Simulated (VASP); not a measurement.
# LaAs (I4/mmm) in VASP: a series of runs

Runs on LaAs. Level: PBEsol. Tasks: single point.

Program: VASP 6.6.1. These are calculated values, not measurements. Logs are shortened: lines on timing, memory, paths and dates and some standing lists are left out, and cuts for length are marked.

## 1. The cell of the first run

The structure is tetragonal, space group I4/mmm (No. 139). The conventional cell has a = 4.331 Å, b = 4.331 Å, c = 6.003 Å, α = 90.00°, β = 90.00°, γ = 90.00°. Within 4.0 Å of La (site symmetry 4/mmm) lie 6 As at 3.00 to 3.06 Å. As (site symmetry 4/mmm) has 6 La at 3.00 to 3.06 Å within 4.0 Å.

## 2. Single point, PBEsol (zz strain of -2 %)

Input file INCAR:

```
SYSTEM = LaAs
  PREC = Accurate
  ENCUT = 520
  EDIFF = 1E-7
  ISMEAR = -1
  SIGMA = 0.05
  LREAL = .False.
  LASPH = .True.
  NELM = 100
  ALGO = Normal
  ISIF = 2
  LWAVE = .False.
  LCHARG = .False.
  GGA = PS
  NBANDS = 15
```

Input file KPOINTS:

```
regular mesh
0
Gamma
  12 12 12
  0 0 0
```

Input file POSCAR:

```
LaAs
1.0
    0.0000000000      3.0625000000      3.0012500000
    3.0625000000      0.0000000000      3.0012500000
    3.0625000000      3.0625000000      0.0000000000
La As
1 1
Direct
    0.0000000000      0.0000000000      0.0000000000
    0.5000000000      0.5000000000      0.5000000000
```

Potentials or basis: VASP PAW PBE potentials, release 64 (La, As).

On the command line:

```bash
$ cat potpaw_PBE.64/La/POTCAR potpaw_PBE.64/As/POTCAR > POTCAR
$ mpirun -np 1 vasp_std > vasp.out
```

OUTCAR:

```text
SYSTEM = LaAs
   PREC = Accurate
   ENCUT = 520
   EDIFF = 1E-7
   ISMEAR = -1
   LREAL = .False.
   LASPH = .True.
   NELM = 100
   ISIF = 2
   GGA = PS

 ion  position               nearest neighbor table
   1  0.000  0.000  0.000-   2 3.00   2 3.00   2 3.06   2 3.06   2 3.06   2 3.06
   2  0.500  0.500  0.500-   1 3.00   1 3.00   1 3.06   1 3.06   1 3.06   1 3.06

  LATTYP: Found a body centered tetragonal cell.
 ALAT       =     4.3310290348
 C/A-ratio  =     1.3859292911

  Lattice vectors:

 A1 = (   0.0000000000,  -3.0625000000,  -3.0012500000)
 A2 = (   0.0000000000,   3.0625000000,  -3.0012500000)
 A3 = (   3.0625000000,   0.0000000000,   3.0012500000)

Analysis of symmetry for initial positions (statically):
=====================================================================
 Subroutine PRICEL returns:
 Original cell was already a primitive cell.

 Routine SETGRP: Setting up the symmetry group for a
 body centered tetragonal supercell.

 Subroutine GETGRP returns: Found 16 space group operations
 (whereof 16 operations were pure point group operations)
 out of a pool of 16 trial point group operations.

The static configuration has the point symmetry D_4h.

Analysis of symmetry for dynamics (positions and initial velocities):
=====================================================================
 Subroutine PRICEL returns:
 Original cell was already a primitive cell.

 Routine SETGRP: Setting up the symmetry group for a
 body centered tetragonal supercell.

 Subroutine GETGRP returns: Found 16 space group operations
 (whereof 16 operations were pure point group operations)
 out of a pool of 16 trial point group operations.

The dynamic configuration has the point symmetry D_4h.

 Subroutine INISYM returns: Found 16 space group operations
 (whereof 16 operations are pure point group operations),
 and found     1 'primitive' translations

----------------------------------------------------------------------------------------

                                     Primitive cell

  volume of cell :      56.2969

  direct lattice vectors                    reciprocal lattice vectors
     0.000000000  3.062500000  3.001250000    -0.163265306  0.163265306  0.166597251
     3.062500000  0.000000000  3.001250000     0.163265306 -0.163265306  0.166597251
     3.062500000  3.062500000  0.000000000     0.163265306  0.163265306 -0.166597251

  length of vectors
     4.287937478  4.287937478  4.331029035     0.284720502  0.284720502  0.284720502

  position of ions in fractional coordinates (direct lattice)
     0.000000000  0.000000000  0.000000000
     0.500000000  0.500000000  0.500000000

  ion indices of the primitive-cell ions
   primitive index   ion index
                 1           1
                 2           2

----------------------------------------------------------------------------------------

 KPOINTS: regular mesh

Automatic generation of k-mesh.
 Grid dimensions read from file:
 generate k-points for:   12   12   12

 Generating k-lattice:

  Cartesian coordinates                     Fractional coordinates (reciprocal lattice)
    -0.013605442  0.013605442  0.013883104     0.083333333  0.000000000  0.000000000
     0.013605442 -0.013605442  0.013883104     0.000000000  0.083333333  0.000000000
     0.013605442  0.013605442 -0.013883104    -0.000000000 -0.000000000  0.083333333

  Length of vectors
     0.023726709  0.023726709  0.023726709

  Shift w.r.t. Gamma in fractional coordinates (k-lattice)
     0.000000000  0.000000000  0.000000000

 Subroutine IBZKPT returns following result:
 ===========================================

 Found    163 irreducible k-points:

 Following reciprocal coordinates:
            Coordinates               Weight
  0.000000  0.000000  0.000000      1.000000
  0.083333  0.000000  0.000000      8.000000
  0.166667  0.000000  0.000000      8.000000
  0.250000  0.000000  0.000000      8.000000
  0.333333  0.000000  0.000000      8.000000
  0.416667 -0.000000  0.000000      8.000000
[... 16 lines left out ...]
  0.500000  0.166667  0.000000      8.000000
 -0.416667  0.166667  0.000000      8.000000
 [... further k-points ...]
   k-points           NKPTS =    163   k-points in BZ     NKDIM =    163   number of bands    NBANDS=     15
   number of dos      NEDOS =    301   number of ions     NIONS =      2
   total plane-waves  NPLWV =  32768
   dimension x,y,z NGX =    32 NGY =   32 NGZ =   32
   dimension x,y,z NGXF=    64 NGYF=   64 NGZF=   64
   ions per type =               1   1
   NGX,Y,Z   is equivalent  to a cutoff of  12.41, 12.41, 12.28 a.u.
   NGXF,Y,Z  is equivalent  to a cutoff of  24.81, 24.81, 24.57 a.u.
 SYSTEM =  LaAs
   PREC   = accura    normal or accurate (medium, high low for compatibility)
   ISTART =      0    job   : 0-new  1-cont  2-samecut
   ICHARG =      2    charge: 1-file 2-atom 10-const
   ISPIN  =      1    spin polarized calculation?
   LNONCOLLINEAR =      F non collinear calculations
   LSORBIT =      F    spin-orbit coupling
   LASPH  =      T    aspherical Exc in radial PAW
   ENCUT  =  520.0 eV  38.22 Ry    6.18 a.u.   7.97  7.97  8.05*2*pi/ulx,y,z
   NELM   =    100;   NELMIN=  2; NELMDL= -5     # of ELM steps
   EDIFF  = 0.1E-06   stopping-criterion for ELM
   LREAL  =      F    real-space projection
   EDIFFG = 0.1E-05   stopping-criterion for IOM
   NSW    =      0    number of steps for IOM
   IBRION =     -1    ionic relax: 0-MD 1-quasi-New 2-CG
   NFREE  =      0    steps in history (QN), initial steepest desc. (CG)
   ISIF   =      2    stress and relaxation
   ISYM   =      2    0-nonsym 1-usesym 2-fastsym
   POTIM  = 0.5000    time-step for ionic-motion
   TEBEG  =    0.0;   TEEND  =   0.0 temperature during run
   PSTRESS=    0.0 pullay stress
   NELECT =      16.0000    total number of electrons
   NUPDOWN=      -1.0000    fix difference up-down
   EMIN   =  10.00;   EMAX   =-10.00  energy-range for DOS
   EFERMI =   0.00;   METHOD = LEGACY
   ISMEAR =    -1;   SIGMA  =   0.05  broadening in eV -4-tet -1-fermi 0-gaus
   EFERMI_NEDOS =   21; number of points for ismear=-14 and -15
   IALGO  =     38    algorithm
   IMIX   =      4    mixing-type and parameters
     AMIX     =   0.40;   BMIX     =  1.00
     AMIX_MAG =   1.60;   BMIX_MAG =  1.00
  volume/ion in A,a.u.               =      28.15       189.96
  Fermi-wavevector in a.u.,A,eV,Ry     =   1.076350  2.034006 15.762738  1.158529
  Thomas-Fermi vector in A             =   2.212232
   LORBIT       =      0    0 simple, 1 ext, 2 COOP (PROOUT), +10 PAW based schemes
   GGA     = PS    functional components
   LHFCALC =     F    Hartree Fock is set to
   AEXX    =    0.0000 exact exchange contribution
   IVDW    =     0    specifies the selected vdW correction
   LEPSILON=     F    determine dielectric tensor
   LRPA    =     F    only Hartree local field effects (RPA)
 non-spin polarized calculation
  energy-cutoff  :      520.00
  volume of cell :       56.30
 maximum number of plane-waves:      1540
   NGX = 15   NGY = 15   NGZ = 17

 number of electron      16.0000000 magnetization

 Free energy of the ion-electron system (eV)
  ---------------------------------------------------
  ext. energy  EPLUGINS =         0.00000000
  ---------------------------------------------------
  free energy    TOTEN  =       -13.52534289 eV

  energy without entropy =      -13.52375312  energy(sigma->0) =      -13.52454800

 E-fermi :   6.1684     XC(G=0):  -9.9182

 val. band max:        6.1379226864   @ k =   0.0833   0.0000   0.0833
 cond. band min:       6.2062662285   @ k =   0.3333   0.0000   0.3333
 fundamental gap:      0.0683435421
 Fermi energy:         6.1684066857

 k-point     1 :       0.0000    0.0000    0.0000
  band No.  band energies     occupation
      1     -25.7352      2.00000
      2      -9.3059      2.00000
      3      -9.2923      2.00000
      4      -9.2923      2.00000
      5      -3.7972      2.00000
      6       6.2624      0.26477
      7       6.2624      0.26477
      8       6.3403      0.06226
      9       7.7153      0.00000
     10       7.7153      0.00000
     11       7.8767      0.00000
     12       8.6575      0.00000
     13       8.7113      0.00000
     14       8.7474      0.00000
     15       9.2955      0.00000

 k-point     2 :       0.0833    0.0000    0.0000
  band No.  band energies     occupation
      1     -25.7322      2.00000
      2      -9.3526      2.00000
      3      -9.3021      2.00000
      4      -9.2956      2.00000
      5      -3.7015      2.00000
      6       5.8753      1.99432
      7       6.0194      1.90336
      8       6.0779      1.71895
      9       7.7636      0.00000
     10       7.8253      0.00000
     11       7.9438      0.00000
     12       8.8071      0.00000
     13       8.8193      0.00000
     14       8.8848      0.00000
     15       9.2986      0.00000

 k-point     3 :       0.1667    0.0000    0.0000
  band No.  band energies     occupation
      1     -25.7239      2.00000
      2      -9.4941      2.00000
      3      -9.3080      2.00000
      4      -9.3047      2.00000
      5      -3.4418      2.00000
      6       5.0652      2.00000
      7       5.5326      1.99999
      8       5.5781      1.99999
      9       7.8110      0.00000
     10       8.0894      0.00000
     11       8.1654      0.00000
     12       9.0046      0.00000
     13       9.0052      0.00000
     14       9.0515      0.00000
     15       9.3017      0.00000
[... 343 lines left out ...]
 k-point    23 :       0.5000    0.1667    0.0000
  band No.  band energies     occupation
      1     -25.6853      2.00000
      2      -9.9092      2.00000
      3      -9.4187      2.00000
      4      -9.3801      2.00000
      5      -2.6267      2.00000
      6       3.3934      2.00000
      7       4.6042      2.00000
      8       4.6944      2.00000
      9       8.0952      0.00000
     10       8.8462      0.00000
     11       8.9092      0.00000
     12       9.1335      0.00000
     13       9.1411      0.00000
     14       9.2403      0.00000
     15       9.2938      0.00000

 k-point    24 :      -0.4167    0.1667    0.0000
  band No.  band energies     occupation
      1     -25.6849      2.00000
      2      -9.9101      2.00000
      3      -9.4425      2.00000
      4      -9.3641      2.00000
      5      -2.5955      2.00000
      6       3.3021      2.00000
      7       4.5370      2.00000
      8       4.7097      2.00000
      9       8.4578      0.00000
     10       8.7488      0.00000
     11       8.8362      0.00000
     12       9.1298      0.00000
     13       9.1614      0.00000
     14       9.2411      0.00000
     15       9.2870      0.00000

 [... further k-points ...]

------------------------ aborting loop because EDIFF is reached ----------------------------------------

  FORCE on cell =-STRESS in cart. coord.  units (eV):
  Direction    XX          YY          ZZ          XY          YZ          ZX
  --------------------------------------------------------------------------------------
  -------------------------------------------------------------------------------------
  Total       -0.0336233     -0.0336233      1.1054999      0.0000000     -0.0000000      0.0000000
  in kB       -0.9569008     -0.9569008     31.4618987      0.0000000     -0.0000000      0.0000000
  external PRESSURE =       9.8493657 kB  Pullay stress =       0.0000000 kB

 VOLUME and BASIS-vectors are now :
 -----------------------------------------------------------------------------
  energy-cutoff  :      520.00
  volume of cell :       56.30
      direct lattice vectors                 reciprocal lattice vectors
     0.000000000  3.062500000  3.001250000    -0.163265306  0.163265306  0.166597251
     3.062500000  0.000000000  3.001250000     0.163265306 -0.163265306  0.166597251
     3.062500000  3.062500000  0.000000000     0.163265306  0.163265306 -0.166597251

 POSITION                                       TOTAL-FORCE (eV/Angst)
 -----------------------------------------------------------------------------------
      0.00000      0.00000      0.00000         0.000000      0.000000      0.000000
      3.06250      3.06250      3.00125         0.000000      0.000000     -0.000000
 -----------------------------------------------------------------------------------
    total drift:                                0.000000     -0.000000     -0.000000

  FREE ENERGIE OF THE ION-ELECTRON SYSTEM (eV)
  ---------------------------------------------------
  free  energy   TOTEN  =       -13.5253428905 eV

  energy  without entropy=      -13.5237531193  energy(sigma->0) =      -13.52454800
```

Run time: 2.5 min. Hardware: 1 thread of AMD EPYC 9R45 (Zen 5), shared host; peak memory 0.29 GiB.

What came out:

| Quantity | Value |
| --- | --- |
| Free energy | -13.5253 eV |
| Pressure | 1.0 GPa |
| Band gap on the k mesh | zero (band 8 reaches 6.34 eV, above the bottom of band 9 at 5.97 eV) |

Stress tensor (GPa, compression positive):
```
-0.10  0.00  0.00
 0.00 -0.10  0.00
 0.00  0.00  3.15
```

Caveat: the cell differs from its parent crystal (zz strain of -2 %); the PAW data sets were made with another functional, which shifts forces and pressure a little; spin-orbit coupling is left out, which moves the levels of the heavy elements.

## 3. Single point, PBEsol (equal xx and yy strain of -1 %)

Input file INCAR:

```
SYSTEM = LaAs
PREC = Accurate ; ENCUT = 520
EDIFF = 1E-6 ; ISMEAR = -1
SIGMA = 0.05 ; LREAL = .False.
LASPH = .True. ; NELM = 80
ALGO = Normal ; ISIF = 2
LWAVE = .False. ; LCHARG = .False.
GGA = PS ; NBANDS = 15
```

Input file KPOINTS:

```
Automatic mesh
0
Gamma
  12 12 12
  0 0 0
```

Input file POSCAR:

```
LaAs
1.0
    0.0000000000      3.0318750000      3.0625000000
    3.0318750000      0.0000000000      3.0625000000
    3.0318750000      3.0318750000      0.0000000000
La As
1 1
Direct
    0.0000000000      0.0000000000      0.0000000000
    0.5000000000      0.5000000000      0.5000000000
```

Potentials or basis: VASP PAW PBE potentials, release 64 (La, As).

On the command line:

```bash
$ cat potpaw_PBE.64/La/POTCAR potpaw_PBE.64/As/POTCAR > POTCAR
$ mpirun -np 1 vasp_std > vasp.out
```

Wall time 2.5 min (1 thread of AMD EPYC 9R45 (Zen 5), shared host); peak memory 0.29 GiB.

The run converged. Its results:

```
Free energy            : -13.5311 eV
Pressure               : 1.0 GPa
Band gap on the k mesh : zero (band 8 reaches 6.30 eV, above the bottom of band 9 at 5.98 eV)
```

Stress tensor (GPa, compression positive):
```
 1.49  0.00  0.00
 0.00  1.49  0.00
 0.00  0.00 -0.05
```

Levels at points of the mesh, in eV from the Fermi level:
```tsv
k point	band 5	band 6	band 7	band 8	band 9	band 10	band 11	band 12
(0.00, 0.00, 0.00)	-9.96	0.10	0.14	0.14	1.55	1.63	1.63	2.52
(0.50, 0.00, 0.00)	-8.50	-3.29	-1.79	-1.79	2.38	2.71	2.72	3.00
(0.50, 0.50, 0.00)	-9.59	-1.14	-0.27	-0.14	-0.14	2.84	2.88	2.94
(0.50, 0.00, 0.50)	-9.59	-1.06	-0.27	-0.19	-0.14	2.83	2.87	2.95
```

Caveat: the cell differs from its parent crystal (equal xx and yy strain of -1 %); the PAW data sets were made with another functional, which shifts forces and pressure a little; spin-orbit coupling is left out, which moves the levels of the heavy elements.

(Continued in part 2 of 2.)
